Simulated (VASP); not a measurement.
# ZnCu11Pd4 (a cell with a defect) in VASP: single point with PBEsol

Aim: the single point of ZnCu11Pd4 (a cell with a defect) with PBEsol.

Everything below comes from runs of VASP 6.6.1. Logs are shortened: lines on timing, memory, paths and dates and some standing lists are left out, and cuts for length are marked.

## (1) The cell of the first run

The cell holds a defect, 16 atoms: a = 7.380 Å, b = 7.380 Å, c = 3.690 Å, α = 90.00°, β = 90.00°, γ = 90.00°.

## (2) Single point, PBEsol

INCAR reads:

```
PREC = Accurate
ENCUT = 520
EDIFF = 1E-6
ISMEAR = 1
SIGMA = 0.1
LREAL = F
LASPH = T
NELM = 120
ALGO = Normal
ISIF = 2
LWAVE = F
LCHARG = F
GGA = PS
NBANDS = 100
GGA_COMPAT = F
```

KPOINTS reads:

```
Automatic mesh
0
Gamma
  2 2 3
```

POSCAR reads:

```
ZnCu11Pd4
1.0
    7.3800000000      0.0000000000      0.0000000000
    0.0000000000      7.3800000000      0.0000000000
    0.0000000000      0.0000000000      3.6900000000
Zn Cu Pd
1 11 4
Direct
    0.0000000000      0.2500000000      0.5000000000
    0.2500000000      0.0000000000      0.5000000000
    0.2500000000      0.2500000000      0.0000000000
    0.0000000000      0.7500000000      0.5000000000
    0.2500000000      0.5000000000      0.5000000000
    0.2500000000      0.7500000000      0.0000000000
    0.5000000000      0.2500000000      0.5000000000
    0.7500000000      0.0000000000      0.5000000000
    0.7500000000      0.2500000000      0.0000000000
    0.5000000000      0.7500000000      0.5000000000
    0.7500000000      0.5000000000      0.5000000000
    0.7500000000      0.7500000000      0.0000000000
    0.0000000000      0.0000000000      0.0000000000
    0.0000000000      0.5000000000      0.0000000000
    0.5000000000      0.0000000000      0.0000000000
    0.5000000000      0.5000000000      0.0000000000
```

Potentials or basis: VASP PAW PBE potentials, release 64 (Zn, Cu, Pd).

The run is started by

```bash
$ cat potpaw_PBE.64/Zn/POTCAR potpaw_PBE.64/Cu/POTCAR potpaw_PBE.64/Pd/POTCAR > POTCAR
$ mpirun -np 1 vasp_std > vasp.out
```

OUTCAR:

```text
PREC = Accurate
   ENCUT = 520
   EDIFF = 1E-6
   ISMEAR = 1
   LREAL = F
   LASPH = T
   NELM = 120
   ISIF = 2
   GGA = PS

 ion  position               nearest neighbor table
   1  0.000  0.250  0.500-   2 2.61   3 2.61   5 2.61   8 2.61   9 2.61  11 2.61  13 2.61  14 2.61
                             3 2.61   9 2.61  13 2.61  14 2.61
   2  0.250  0.000  0.500-   1 2.61   3 2.61   4 2.61   6 2.61   7 2.61  10 2.61  13 2.61  15 2.61
                             3 2.61   6 2.61  13 2.61  15 2.61
   3  0.250  0.250  0.000-   1 2.61   2 2.61   5 2.61   7 2.61  13 2.61  14 2.61  15 2.61  16 2.61
                             1 2.61   2 2.61   5 2.61   7 2.61
   4  0.000  0.750  0.500-   2 2.61   5 2.61   6 2.61   8 2.61  11 2.61  12 2.61  13 2.61  14 2.61
                             6 2.61  12 2.61  13 2.61  14 2.61
   5  0.250  0.500  0.500-   1 2.61   3 2.61   4 2.61   6 2.61   7 2.61  10 2.61  14 2.61  16 2.61
                             3 2.61   6 2.61  14 2.61  16 2.61
   6  0.250  0.750  0.000-   2 2.61   4 2.61   5 2.61  10 2.61  13 2.61  14 2.61  15 2.61  16 2.61
                             2 2.61   4 2.61   5 2.61  10 2.61
   7  0.500  0.250  0.500-   2 2.61   3 2.61   5 2.61   8 2.61   9 2.61  11 2.61  15 2.61  16 2.61
                             3 2.61   9 2.61  15 2.61  16 2.61
   8  0.750  0.000  0.500-   1 2.61   4 2.61   7 2.61   9 2.61  10 2.61  12 2.61  13 2.61  15 2.61
                             9 2.61  12 2.61  13 2.61  15 2.61
   9  0.750  0.250  0.000-   1 2.61   7 2.61   8 2.61  11 2.61  13 2.61  14 2.61  15 2.61  16 2.61
                             1 2.61   7 2.61   8 2.61  11 2.61
  10  0.500  0.750  0.500-   2 2.61   5 2.61   6 2.61   8 2.61  11 2.61  12 2.61  15 2.61  16 2.61
                             6 2.61  12 2.61  15 2.61  16 2.61
  11  0.750  0.500  0.500-   1 2.61   4 2.61   7 2.61   9 2.61  10 2.61  12 2.61  14 2.61  16 2.61
                             9 2.61  12 2.61  14 2.61  16 2.61
  12  0.750  0.750  0.000-   4 2.61   8 2.61  10 2.61  11 2.61  13 2.61  14 2.61  15 2.61  16 2.61
                             4 2.61   8 2.61  10 2.61  11 2.61
  13  0.000  0.000  0.000-   1 2.61   2 2.61   3 2.61   4 2.61   6 2.61   8 2.61   9 2.61  12 2.61
                             1 2.61   2 2.61   4 2.61   8 2.61
  14  0.000  0.500  0.000-   1 2.61   3 2.61   4 2.61   5 2.61   6 2.61   9 2.61  11 2.61  12 2.61
                             1 2.61   4 2.61   5 2.61  11 2.61
  15  0.500  0.000  0.000-   2 2.61   3 2.61   6 2.61   7 2.61   8 2.61   9 2.61  10 2.61  12 2.61
                             2 2.61   7 2.61   8 2.61  10 2.61
  16  0.500  0.500  0.000-   3 2.61   5 2.61   6 2.61   7 2.61   9 2.61  10 2.61  11 2.61  12 2.61
                             5 2.61   7 2.61  10 2.61  11 2.61

  LATTYP: Found a simple tetragonal cell.
 ALAT       =     7.3800000000
 C/A-ratio  =     0.5000000000

  Lattice vectors:

 A1 = (   7.3800000000,   0.0000000000,   0.0000000000)
 A2 = (   0.0000000000,   7.3800000000,   0.0000000000)
 A3 = (   0.0000000000,   0.0000000000,   3.6900000000)

Analysis of symmetry for initial positions (statically):
[... 155 lines left out ...]
   IALGO  =     38    algorithm
   IMIX   =      4    mixing-type and parameters
     AMIX     =   0.40;   BMIX     =  1.00
     AMIX_MAG =   1.60;   BMIX_MAG =  1.00
  volume/ion in A,a.u.               =      12.56        84.76
  Fermi-wavevector in a.u.,A,eV,Ry     =   1.557318  2.942903 32.997364  2.425238
  Thomas-Fermi vector in A             =   2.660985
   LORBIT       =      0    0 simple, 1 ext, 2 COOP (PROOUT), +10 PAW based schemes
   GGA     = PS    functional components
   LHFCALC =     F    Hartree Fock is set to
   AEXX    =    0.0000 exact exchange contribution
   IVDW    =     0    specifies the selected vdW correction
   LEPSILON=     F    determine dielectric tensor
   LRPA    =     F    only Hartree local field effects (RPA)
 non-spin polarized calculation
 Methfessel and Paxton  Order N= 1 SIGMA  =   0.10
  energy-cutoff  :      520.00
  volume of cell :      200.97
 maximum number of plane-waves:      5436
 NGX is ok and might be reduce to    56
   NGX = 27   NGY = 27   NGZ = 13

 number of electron     173.0000397 magnetization

 Free energy of the ion-electron system (eV)
  ---------------------------------------------------
  ext. energy  EPLUGINS =         0.00000000
  ---------------------------------------------------
  free energy    TOTEN  =       -75.10106403 eV

  energy without entropy =      -75.09567455  energy(sigma->0) =      -75.09926754

 E-fermi :   7.7093     XC(G=0): -13.0383

 val. band max:        7.6776298884   @ k =   0.5000   0.0000   0.3333
 cond. band min:       7.7115026709   @ k =   0.0000   0.5000   0.3333
 fundamental gap:      0.0338727825
 Fermi energy:         7.7093215079

 k-point     1 :       0.0000    0.0000    0.0000
  band No.  band energies     occupation
      1      -1.1491      2.00000
      2       0.5000      2.00000
      3       0.5887      2.00000
      4       0.6543      2.00000
      5       0.6559      2.00000
      6       0.7267      2.00000
[... 797 lines left out ...]
     97      13.4039      0.00000
     98      13.8538      0.00000
 [bands above 98 left out]

------------------------ aborting loop because EDIFF is reached ----------------------------------------

  FORCE on cell =-STRESS in cart. coord.  units (eV):
  Direction    XX          YY          ZZ          XY          YZ          ZX
  --------------------------------------------------------------------------------------
  -------------------------------------------------------------------------------------
  Total       -2.7060331     -4.1046760     -5.6166261      0.0000000      0.0000000      0.0000000
  in kB      -21.5727047    -32.7227940    -44.7761767      0.0000000      0.0000000      0.0000000
  external PRESSURE =     -33.0238918 kB  Pullay stress =       0.0000000 kB

 VOLUME and BASIS-vectors are now :
 -----------------------------------------------------------------------------
  energy-cutoff  :      520.00
  volume of cell :      200.97
      direct lattice vectors                 reciprocal lattice vectors
     7.380000000  0.000000000  0.000000000     0.135501355  0.000000000  0.000000000
     0.000000000  7.380000000  0.000000000     0.000000000  0.135501355  0.000000000
     0.000000000  0.000000000  3.690000000     0.000000000  0.000000000  0.271002710

 POSITION                                       TOTAL-FORCE (eV/Angst)
 -----------------------------------------------------------------------------------
      0.00000      1.84500      1.84500         0.000000     -0.000000      0.000000
      1.84500      0.00000      1.84500         0.118479     -0.088441      0.000000
      1.84500      1.84500      0.00000         0.282416     -0.000000      0.000000
      0.00000      5.53500      1.84500         0.000000     -0.000000      0.000000
      1.84500      3.69000      1.84500         0.118479      0.088441      0.000000
      1.84500      5.53500      0.00000         0.015835     -0.000000      0.000000
[... 8 lines left out ...]
      3.69000      0.00000      0.00000         0.000000      0.049978      0.000000
      3.69000      3.69000      0.00000         0.000000     -0.049978      0.000000
 -----------------------------------------------------------------------------------
    total drift:                                0.000000     -0.000000     -0.000000

  FREE ENERGIE OF THE ION-ELECTRON SYSTEM (eV)
  ---------------------------------------------------
  free  energy   TOTEN  =       -75.1010640279 eV

  energy  without entropy=      -75.0956745511  energy(sigma->0) =      -75.09926754
```

It took 4.8 min on 1 thread of Intel Xeon Platinum 8259CL at 2.50GHz (Skylake/Cascade Lake), shared host; peak memory 0.35 GiB.

Results:

```yaml
Free_energy: -75.1011 eV
Pressure: -3.3 GPa
Largest_force: 0.282 eV/Å
Band_gap_on_the_k_mesh: zero (an odd number of electrons rules out a gap without spin polarisation)
```

Forces in eV/Å, atoms in the order of the input:
```
Zn   0.000  0.000  0.000
Cu   0.118 -0.088  0.000
Cu   0.282  0.000  0.000
Cu   0.000  0.000  0.000
Cu   0.118  0.088  0.000
Cu   0.016  0.000  0.000
Cu   0.000  0.000  0.000
Cu  -0.118 -0.088  0.000
Cu  -0.282  0.000  0.000
Cu   0.000  0.000  0.000
Cu  -0.118  0.088  0.000
Cu  -0.016  0.000  0.000
Pd   0.000 -0.014  0.000
Pd   0.000  0.014  0.000
Pd   0.000  0.050  0.000
Pd   0.000 -0.050  0.000
```

Levels at points of the mesh, in eV from the Fermi level:
| k point | band 84 | band 85 | band 86 | band 87 | band 88 | band 89 | band 90 | band 91 |
| --- | --- | --- | --- | --- | --- | --- | --- | --- |
| (0.00, 0.00, 0.00) | -0.44 | -0.38 | -0.15 | -0.14 | 0.98 | 1.11 | 1.88 | 1.90 |
| (0.50, 0.00, 0.00) | -0.89 | -0.87 | -0.50 | -0.44 | -0.38 | 3.17 | 3.19 | 3.28 |
| (0.00, 0.50, 0.00) | -0.85 | -0.55 | -0.46 | -0.45 | -0.45 | 3.21 | 3.23 | 3.28 |
| (0.50, 0.50, 0.00) | -0.90 | 0.51 | 0.53 | 0.76 | 0.78 | 1.31 | 1.32 | 1.40 |

Caveat: the k points lie up to 0.57 Å⁻¹ apart, too coarse for converged energies and pressures of a metal; the PAW data sets were made with another functional, which shifts forces and pressure a little.
